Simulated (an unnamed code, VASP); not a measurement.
# PrBi in two plane-wave programs, part 2 of 2

One calculation is typed for both programs; each brings its own data sets and cutoff. How far apart do they land?  The cell comes out of the VASP series on this material, whose earlier steps may have relaxed, scaled or displaced it; both programs get it as it stands.

VASP 6.6.1 and the unnamed code.

So far: The structure; VASP: relaxation of cell and atoms, PBEsol, DFT+U.

In doubt: a part-filled 4f shell, where there is one, can sit in one of many states, so energies may not be the lowest and differences between runs may mislead; derivatives with an open 4f shell can jump between states, which bears on forces and vibrations.

## (3) the unnamed code: relaxation of cell and atoms, PBEsol, DFT+U

Level of this step: the unnamed code beside VASP: Kohn-Sham DFT, plane waves, PBEsol, DFT+U (unnamed code).

The unnamed code runs on its default PAW (the set named soft_2) files.

The same cell, functional, mesh and smearing now go to the unnamed code, which takes its cutoff from its data sets.

Input file input.yaml:

```yaml
crystal:
  lattice:
    - [0.0, 3.2622187887, 3.2622187887]
    - [3.2622187887, 0.0, 3.2622187887]
    - [3.2622187887, 3.2622187887, 0.0]
  atoms:
    - { symbol: Bi, position: [0.5, 0.5, 0.5] }
    - { symbol: Pr, position: [0.0, 0.0, 0.0], spin: 2.0 }
hamiltonian:
  xc: pbesol
  pseudopotentials: { kind: paw }
  hubbard: { sites: [{ species: Pr, l: f, u_eff: 6.0 }] }
magnetization:
  spin_polarized: true
kpoints:
  mp_grid: { grid: [12, 12, 12] }
scf:
  occupations: { method: methfessel_paxton, width: 0.15 }
relax:
  f_tol: 0.01
  max_steps: 60
  cell: { stress_tol: 0.05 }
output:
  forces: true
  stress: true
```

Launch:

```
$ dft run input.yaml --threads 4 --pin off --max-ram 9216MiB --backend cpu --events-out ev --progress --plain --runs-dir out
```

Numbers of over 12 decimals in the logs are rounded to 6 here.

What it wrote:

```text
Bi: projections on atomic orbitals take those of the free atom [Xe 4f14] 5d10 6s2 6p3, of charge +0.00 (hamiltonian.pseudopotentials.projection_atoms); the dataset's partial waves leave at most 4.7e-5 of an orbital's norm unspanned inside its sphere
Pr: projections on atomic orbitals take those of the free atom [Kr 4d10] 4f3 5s2 5p6 5d0 6s2, of charge +0.00 (hamiltonian.pseudopotentials.projection_atoms); the dataset's partial waves leave at most 1.4e-3 of an orbital's norm unspanned inside its sphere
band count auto-derived: 23, from the close of a first SCF at 19 (N_el = 28.0; filled up to band 14; 19 by the electrons, moments and atoms)
Engine: dft, aarch64-unknown-linux-gnu
Pseudopotentials: kind: paw
Pseudopotential: Bi, paw, valence charge 15, recommended cutoff 420 eV (normal), Bi.paw
Pseudopotential: Pr, paw, valence charge 13, recommended cutoff 420 eV (normal), Pr.paw
Functional definition: PBEsol
  exchange = pbesol_x
  correlation = pbesol_c
Crystal: 2 atoms, lattice volume = 69.434 Å³
Basis set: ecut = 420 eV, 1363 PW (Γ), exchange–correlation on 64×64×64 points (8 copies of the dense FFT grid, shifted against one another)
Bands: 19, of which v1, the nominal top of the filled ones, is band 14 counted from 1 (13 counted from 0)
Symmetry: 48 space group operations
Space group: Fm-3m (ITA 225), of the structure as read, at distance tolerance 4.1e-5 Å
Magnetic group: BNS 225.116 (UNI 1618), of the structure as read, at distance tolerance 4.1e-5 Å
k-points: 72 of 1728
Non-local potential: Bi, projectors of the file, l = 0: 2, l = 1: 2, l = 2: 2, l = 3: 2
Non-local potential: Pr, projectors of the file, l = 0: 3, l = 1: 2, l = 2: 2, l = 3: 3
PAW form: soft (Blöchl's): semilocal exchange-correlation on the pseudo side does not see the compensation charge
PAW frozen core: Bi, regenerated for the run's functional, and the local potential with it (the file was generated under x = pbe(κ = 0.804, μ = 0.219515), c = pbe(β = 0.066725))
PAW frozen core: Pr, regenerated for the run's functional, and the local potential with it (the file was generated under x = pbe(κ = 0.804, μ = 0.219515), c = pbe(β = 0.066725))
PAW one-centre angular grid: Bi, 590 points (default); XC on 64 Gauss nodes
PAW one-centre angular grid: Pr, 590 points (default); XC on 64 Gauss nodes
Initial density: superposition of atomic densities (chi_scale 0.1, normalization cell, long waves kept (reshape's long-wave potential 0.00 eV rms))
Starting moments: Σ|m| = 2 μB on 1 of 2 sites
Initial wavefunctions: pseudopotential atomic-orbital guess
Functional: x = pbesol(κ = 0.804, μ = 0.123457), c = pbesol(β = 0.046)
SCF iter   1: F=—  HF=-19080.790873 eV  |F-HF|=—  |Δ(HF+E_count)|=         —  Δρ=1.72e-1 (↑1.72e-1 ↓7.66e-2)  dr2=1.27e1  dr2_m=9.41e0  M=3.339 μB ∫|m|=3.341 μB  β_m=1.00  ethr=3.10e-3  ⟨swp⟩=4.5  Hψ=10124  notcnv=0
preconditioner: auto → Kerker (q_TF=auto, 2.345 Å⁻¹)  [metal: Δε(μ)=0.000 eV  Ē_g=13.723 eV  σ=0.150 eV  W_gap=0.00  n_scr=14 (ndim 8)  ℏωp=22.7 eV  f_vac=0.000  D(μ)=31.20/eV (n_scr^D=868)]
spin=Collinear: Kerker preconditioning applied to the charge; magnetization (m = ρ↑ − ρ↓) channel mixes plain (no charge-response kernel on spin).
SCF iter   2: F=—  HF=-19079.948292 eV  |F-HF|=—  |Δ(HF+E_count)|=   8.43e-1  S|Δr|=    0.00e0  Δρ=1.04e-1 (↑1.04e-1 ↓1.97e-2)  dr2=6.24e0  dr2_m=1.88e0  M=1.583 μB ∫|m|=1.641 μB  β_m=0.30  ethr=3.10e-3  ⟨swp⟩=3.9  Hψ=7914  notcnv=1  defer=124
SCF iter   3: F=—  HF=-19080.202789 eV  |F-HF|=—  |Δ(HF+E_count)|=   2.54e-1  S|Δr|=    0.00e0  Δρ=2.17e-2 (↑2.17e-2 ↓1.43e-2)  dr2=4.35e-1  dr2_m=7.65e-2  M=2.066 μB ∫|m|=2.199 μB  β_m=0.30  ethr=3.10e-3  ⟨swp⟩=3.6  Hψ=7727  notcnv=0  defer=82
SCF iter   4: F=—  HF=-19081.582771 eV  |F-HF|=—  |Δ(HF+E_count)|=    1.38e0  S|Δr|=    0.00e0  Δρ=6.50e-2 (↑6.50e-2 ↓8.21e-3)  dr2=3.33e0  dr2_m=7.26e-1  M=2.719 μB ∫|m|=2.768 μB  β_m=1.00  ethr=1.55e-3  ⟨swp⟩=2.9  Hψ=7737  notcnv=0  defer=91
SCF iter   5: F=—  HF=-19082.399407 eV  |F-HF|=—  |Δ(HF+E_count)|=   8.17e-1  S|Δr|=    0.00e0  Δρ=3.29e-2 (↑3.29e-2 ↓7.90e-3)  dr2=1.05e0  dr2_m=1.45e-1  M=2.503 μB ∫|m|=2.643 μB  β_m=1.00  ethr=1.55e-3  ⟨swp⟩=4.3  Hψ=8815  notcnv=0  defer=130
SCF iter   6: F=—  HF=-19082.802664 eV  |F-HF|=—  |Δ(HF+E_count)|=   4.03e-1  S|Δr|=    0.00e0  Δρ=1.57e-2 (↑1.57e-2 ↓4.52e-3)  dr2=2.54e-1  dr2_m=3.55e-2  M=2.404 μB ∫|m|=2.568 μB  β_m=0.30  ethr=1.55e-3  ⟨swp⟩=4.7  Hψ=7667  notcnv=0  defer=132
Mixer restart at iter 6: flushing history
spin-set hold released at iteration 6 (site moments contracting): the magnetisation degrees of freedom join the quasi-Newton model from the next iteration; the mixer history was flushed
SCF iter   7: F=—  HF=-19082.995236 eV  |F-HF|=—  |Δ(HF+E_count)|=   1.93e-1  S|Δr|=    0.00e0  Δρ=1.19e-2 (↑1.19e-2 ↓3.45e-3)  dr2=1.67e-1  dr2_m=1.85e-2  M=2.418 μB ∫|m|=2.587 μB  β_m=0.65  ethr=9.08e-4  ⟨swp⟩=3.6  Hψ=4743  notcnv=0  defer=134
SCF iter   8: F=—  HF=-19083.180185 eV  |F-HF|=—  |Δ(HF+E_count)|=   1.85e-1  S|Δr|=    0.00e0  Δρ=1.37e-3 (↑1.37e-3 ↓1.26e-3)  dr2=7.94e-3  dr2_m=2.45e-4  M=2.441 μB ∫|m|=2.630 μB  β_m=0.82  ethr=5.98e-4  ⟨swp⟩=4.5  Hψ=7421  notcnv=0  defer=130
[...]
SCF iter   1: F=—  HF=-19084.447961 eV  |F-HF|=—  |Δ(HF+E_count)|=         —  Δρ=3.09e-7 (↑3.09e-7 ↓2.05e-7)  dr2=9.77e-11  dr2_m=6.57e-12  M=2.017 μB ∫|m|=2.096 μB  β_m=0.30  ethr=7.82e-8  ⟨swp⟩=3.8  Hψ=97951  notcnv=0
eigensolver tolerance schedule: the retry pair's looser diagonalisation over-reported the residual by 224002.38 of it (diagonalisation noise at an unbounded share of the residual, at the tolerance the schedule requests for it); recorded, not acted on — ethr = c·dr2/N_el stays at c = 1.0e-1
spin=Collinear: Kerker preconditioning applied to the charge; magnetization (m = ρ↑ − ρ↓) channel mixes plain (no charge-response kernel on spin).
SCF iter   2: F=-19084.447961 eV  HF=-19084.447961 eV  |F-HF|=1.82e-11  |Δ(HF+E_count)|=   1.58e-8  S|Δr|=    0.00e0  Δρ=1.20e-7 (↑1.20e-7 ↓1.02e-7)  dr2=3.59e-11  dr2_m=2.89e-13  M=2.017 μB ∫|m|=2.096 μB  ethr=1.00e-12  ⟨swp⟩=4.9  Hψ=42779  notcnv=0
SCF 1 converged in 2 iterations: F = -19084.447961 eV  dr2 = 3.59e-11
iter 1 solved again at ethr=3.76e-8 eV; its pass at ethr=3.10e-3 eV (dr2=1.05e-5 eV) is discarded
SCF iter   1: F=—  HF=-19084.453159 eV  |F-HF|=—  |Δ(HF+E_count)|=         —  Δρ=5.04e-5 (↑3.25e-5 ↓5.04e-5)  dr2=1.05e-5  dr2_m=1.47e-7  M=2.018 μB ∫|m|=2.095 μB  β_m=0.30  ethr=3.76e-8  ⟨swp⟩=1.0  Hψ=64635  notcnv=0
preconditioner: auto → Kerker (q_TF=auto, 2.357 Å⁻¹)  [metal: Δε(μ)=0.042 eV  Ē_g=16.651 eV  σ=0.100 eV  W_gap=0.10  n_scr=14 (ndim 8)  ℏωp=23.1 eV  f_vac=0.000  D(μ)=0.33/eV (n_scr^D=0)]
spin=Collinear: Kerker preconditioning applied to the charge; magnetization (m = ρ↑ − ρ↓) channel mixes plain (no charge-response kernel on spin).
SCF iter   2: F=-19084.453153 eV  HF=-19084.453158 eV  |F-HF|=5.32e-6  |Δ(HF+E_count)|=   1.34e-6  Δρ=4.05e-5 (↑2.68e-5 ↓4.05e-5)  dr2=7.40e-6  dr2_m=7.41e-8  M=2.018 μB ∫|m|=2.095 μB  ethr=3.76e-8  ⟨swp⟩=1.6  Hψ=16608  notcnv=0
SCF 2 converged in 2 iterations: F = -19084.453153 eV  dr2 = 7.40e-6
iter 1 solved again at ethr=2.11e-8 eV; its pass at ethr=3.57e-6 eV (dr2=5.92e-6 eV) is discarded
SCF iter   1: F=—  HF=-19084.453158 eV  |F-HF|=—  |Δ(HF+E_count)|=         —  Δρ=3.86e-5 (↑2.38e-5 ↓3.86e-5)  dr2=5.89e-6  dr2_m=8.02e-8  M=2.018 μB ∫|m|=2.095 μB  ethr=2.11e-8  ⟨swp⟩=1.0  Hψ=237761  notcnv=0
preconditioner: auto → Kerker (q_TF=auto, 2.357 Å⁻¹)  [metal: Δε(μ)=0.042 eV  Ē_g=16.652 eV  σ=0.100 eV  W_gap=0.10  n_scr=14 (ndim 8)  ℏωp=23.1 eV  f_vac=0.000  D(μ)=0.33/eV (n_scr^D=0)]
spin=Collinear: Kerker preconditioning applied to the charge; magnetization (m = ρ↑ − ρ↓) channel mixes plain (no charge-response kernel on spin).
SCF iter   2: F=—  HF=-19084.453132 eV  |F-HF|=—  |Δ(HF+E_count)|=   2.64e-5  Δρ=3.22e-5 (↑2.27e-5 ↓3.22e-5)  dr2=1.61e-6  dr2_m=9.81e-8  M=2.018 μB ∫|m|=2.095 μB  ethr=3.57e-6  ⟨swp⟩=1.0  Hψ=180727  notcnv=0
SCF iter   3: F=—  HF=-19084.453156 eV  |F-HF|=—  |Δ(HF+E_count)|=   2.49e-5  Δρ=5.91e-6 (↑5.91e-6 ↓5.80e-6)  dr2=9.82e-8  dr2_m=6.66e-9  M=2.018 μB ∫|m|=2.095 μB  ethr=3.57e-10  ⟨swp⟩=2.1  Hψ=115258  notcnv=0
SCF iter   4: F=-19084.453157 eV  HF=-19084.453157 eV  |F-HF|=1.91e-9  |Δ(HF+E_count)|=   1.79e-7  Δρ=1.00e-6 (↑1.00e-6 ↓9.64e-7)  dr2=2.50e-9  dr2_m=5.57e-11  M=2.018 μB ∫|m|=2.095 μB  ethr=3.57e-10  ⟨swp⟩=1.1  Hψ=102964  notcnv=0
SCF converged after 5 iterations
Stability not checked: this state was not tested for a lower state beside it, because cold or Methfessel-Paxton smearing, or corrected tetrahedra, fill the levels in a way that the test cannot read (fill_not_monotonic; see scf.lower_state_search)
Magnetization: 2.0171 μB (15.0085 up, 12.9915 down)
Absolute magnetization: 2.0912 μB (∫|ρ↑−ρ↓|, with the PAW one-centre terms)
Spin contamination: 0.0037 ħ² per cell (⟨S²⟩ above its minimum at these occupations)
Per-site moments (μB) at R_I (Å): [(-0.030888, 1.331618), (1.999744, 1.331618)]
Free energy (F): -19084.447961 eV
Harris-Foulkes:  -19084.447961 eV  (|F-HF|=3.64e-12)
Internal energy: -19084.448287 eV  (E = F + TS)
E sigma→0 (E₀):  -19084.448042 eV
Entropy (-TS):   0.000325 eV (0.163 meV/atom)
Fermi energy:    11.109829 eV
--- Per-component energies (eV) ---
  E_band       = -131.806252
  E_kinetic    = 650.757727
  E_local      = -2147.864044  (includes V_loc(G=0)·N_el)
  E_nonlocal   = 617.312440
  E_hartree    = 715.604979
  E_xc         = -373.477965
  E_vxc        = -390.608752  (∫ρ·V_xc dr)
  E_hubbard    = 0.278015  (on-site DFT+U / exact-exchange correction)
  E_vhub       = -5.637699  (the Hubbard potential's part of the band-sum identity)
  E_paw        = -16059.033016  (= ΣΔE_a)
  E_vpaw       = -286.975478  (= ΣTr[D̂ρ^β])
  E_aug_tail   = -0.000481  (compensation charges beyond the density's cutoff)
  E_ewald      = -2488.411180
  E_core_change = 0.385238  (= ΣΔE_core)
  E_smearing   = 0.000325  (= −TS)
  E_closure    = 0.000000  (closes the sum)
  Σ components = -19084.447961   (vs F -19084.447961, Δ=0.00e0)
--- Forces (eV/Å), atoms counted from 1 ---
  atom   1  Bi     0.00000000    -0.00000000    -0.00000000
  atom   2  Pr    -0.00000000     0.00000000     0.00000000
  max |Σ_I F_I| component: 2.69e-28 eV/Å
--- Stress (GPa, compression-positive) ---
       -0.012706       0.001776       0.001771
        0.001771      -0.012706       0.001776
        0.001776       0.001771      -0.012706
  P = ⅓ Tr σ = -0.0127 GPa (-0.127 kbar)
--- Band table (eV; the first three rows and the last of 588) ---
  k-point 0 ↑: bands = [... 10 lower, 6.3873, 6.7074, 11.5595, 11.5595, 11.8641, 11.8859, 11.9403, 11.9403, ... 5 higher]
  k-point 1 ↑: bands = [... 10 lower, 6.3928, 6.7027, 10.8595, 11.1354, 11.2705, 12.0212, 12.0719, 12.1545, ... 5 higher]
  k-point 2 ↑: bands = [... 10 lower, 6.4086, 6.6904, 9.8047, 10.4917, 10.5633, 12.2215, 12.2826, 12.3127, ... 5 higher]
  k-point 293 ↓: bands = [... 10 lower, 7.3766, 9.2602, 9.2602, 13.7464, 13.7464, 13.8177, 13.8177, 13.8749, ... 5 higher]
--- Relaxed structure (7 steps of the walk, 7 accepted, 2 SCFs on fresh bases) ---
  F+E_penalty+E_count = -19084.44796115 eV   max|allowed force component| = 1.367e-28 eV/Å   (the final SCF, on the basis selected at the relaxed cell)
  cell:  # Å, volume = 67.2809 Å³
    - [0.00952787, 3.232922, 3.232922]
    - [3.232922, 0.00952787, 3.232922]
    - [3.232922, 3.232922, 0.00952787]
  atoms:
    - { symbol: Bi, position: [0.500000, 0.500000, 0.500000] }
    - { symbol: Pr, position: [0, 0, 0] }
```

Wall time 21 min (4 threads of Arm Neoverse V1, shared host); peak memory 6.4 GiB; 83 min of CPU time.

## (4) Side by side

Known differences besides the PAW data sets themselves: U acts on the PAW sphere in VASP and on atomic orbitals in the unnamed code, so only states and trends compare; both relaxations stop at a tolerance, which leaves soft axes loose, and VASP keeps its plane-wave basis; the cutoff is 420 eV in the unnamed code and 450 eV in VASP; the unnamed code makes its cores anew for this functional, VASP keeps those of its PBE data sets; the unnamed code adds a Pulay correction to the stress that steers its cell, VASP none; site moments are counted in spheres of each program's own size. Total energies have different zeros and are not compared.

The two programs side by side:

| quantity | unnamed code | VASP | difference |
| --- | --- | --- | --- |
| volume (Å³) | 67.28 | 69.43 | -3.10 % |
| edge a after relaxation, in the typed setting (Å) | 4.572 | 4.614 | -0.90 % |
| total moment (μB) | 2.02 | 2.30 | -0.28 |
| moment on Pr2 (μB) | 2.00 | 2.27 | -0.27 |
| moment on Bi1 (μB) | -0.03 | -0.07 | +0.03 |

By their total or site moments the two runs ended in different magnetic states; the other differences may follow from that, so they don't measure the programs' precision. The walks stopped with -0.01 GPa left in the unnamed code and 0.03 GPa in VASP; each walk ends within a tolerance, so the volume difference is uncertain by about these residues over the bulk modulus, most in soft cells.

A further unnamed-code single point at VASP's end cell gives -1.65 GPa where VASP has 0.03 GPa.

## (5) Looking for the cause

The difference is large enough to ask for its cause, so further runs change the set-up of one program at a time, as the table lists.

| run | difference in total moment (μB) |
| --- | --- |
| as above | -0.28 |
| a start from the moments at which VASP ended, with the unnamed code's search for lower states switched off | 0.12 |

The further unnamed-code run took 24 s on 4 threads of Arm Neoverse V1, shared host.

## (6) Outcome

```yaml
difference_in_total_moment_relaxation_of_cell_and_atoms_pbesol_dft_u: -0.28 μB
```

What this shows: The difference in total moment is -0.28 μB (relaxation of cell and atoms, PBEsol, DFT+U). The runs ended with unlike moments, so this pair says little about numerical agreement. A pressure difference of -1.68 GPa at VASP's end cell goes with -3.1 % of volume. For relaxation of cell and atoms, PBEsol, DFT+U: with a start from the moments at which VASP ended, with the unnamed code's search for lower states switched off the difference in total moment shrinks in size, from -0.28 to 0.12 μB. In the unnamed code the state reached from VASP's moments (total 2.42 μB) lies 633 meV/atom above the first one. How closely two codes agree says nothing of how well the functional describes the real material.

[Lines on the potential files, build, host, timing and source positions are cut from VASP's logs without a mark.]

[Logs are printed without paths, hosts, clocks, repeated set-up lines and the standing remarks that a program may print on its own settings, such as how far it seeks lower states.]

[Hosts, paths, dates, database ids (printed as entryN), source tags and the programs' standing remarks are cut or masked in the printed files.]
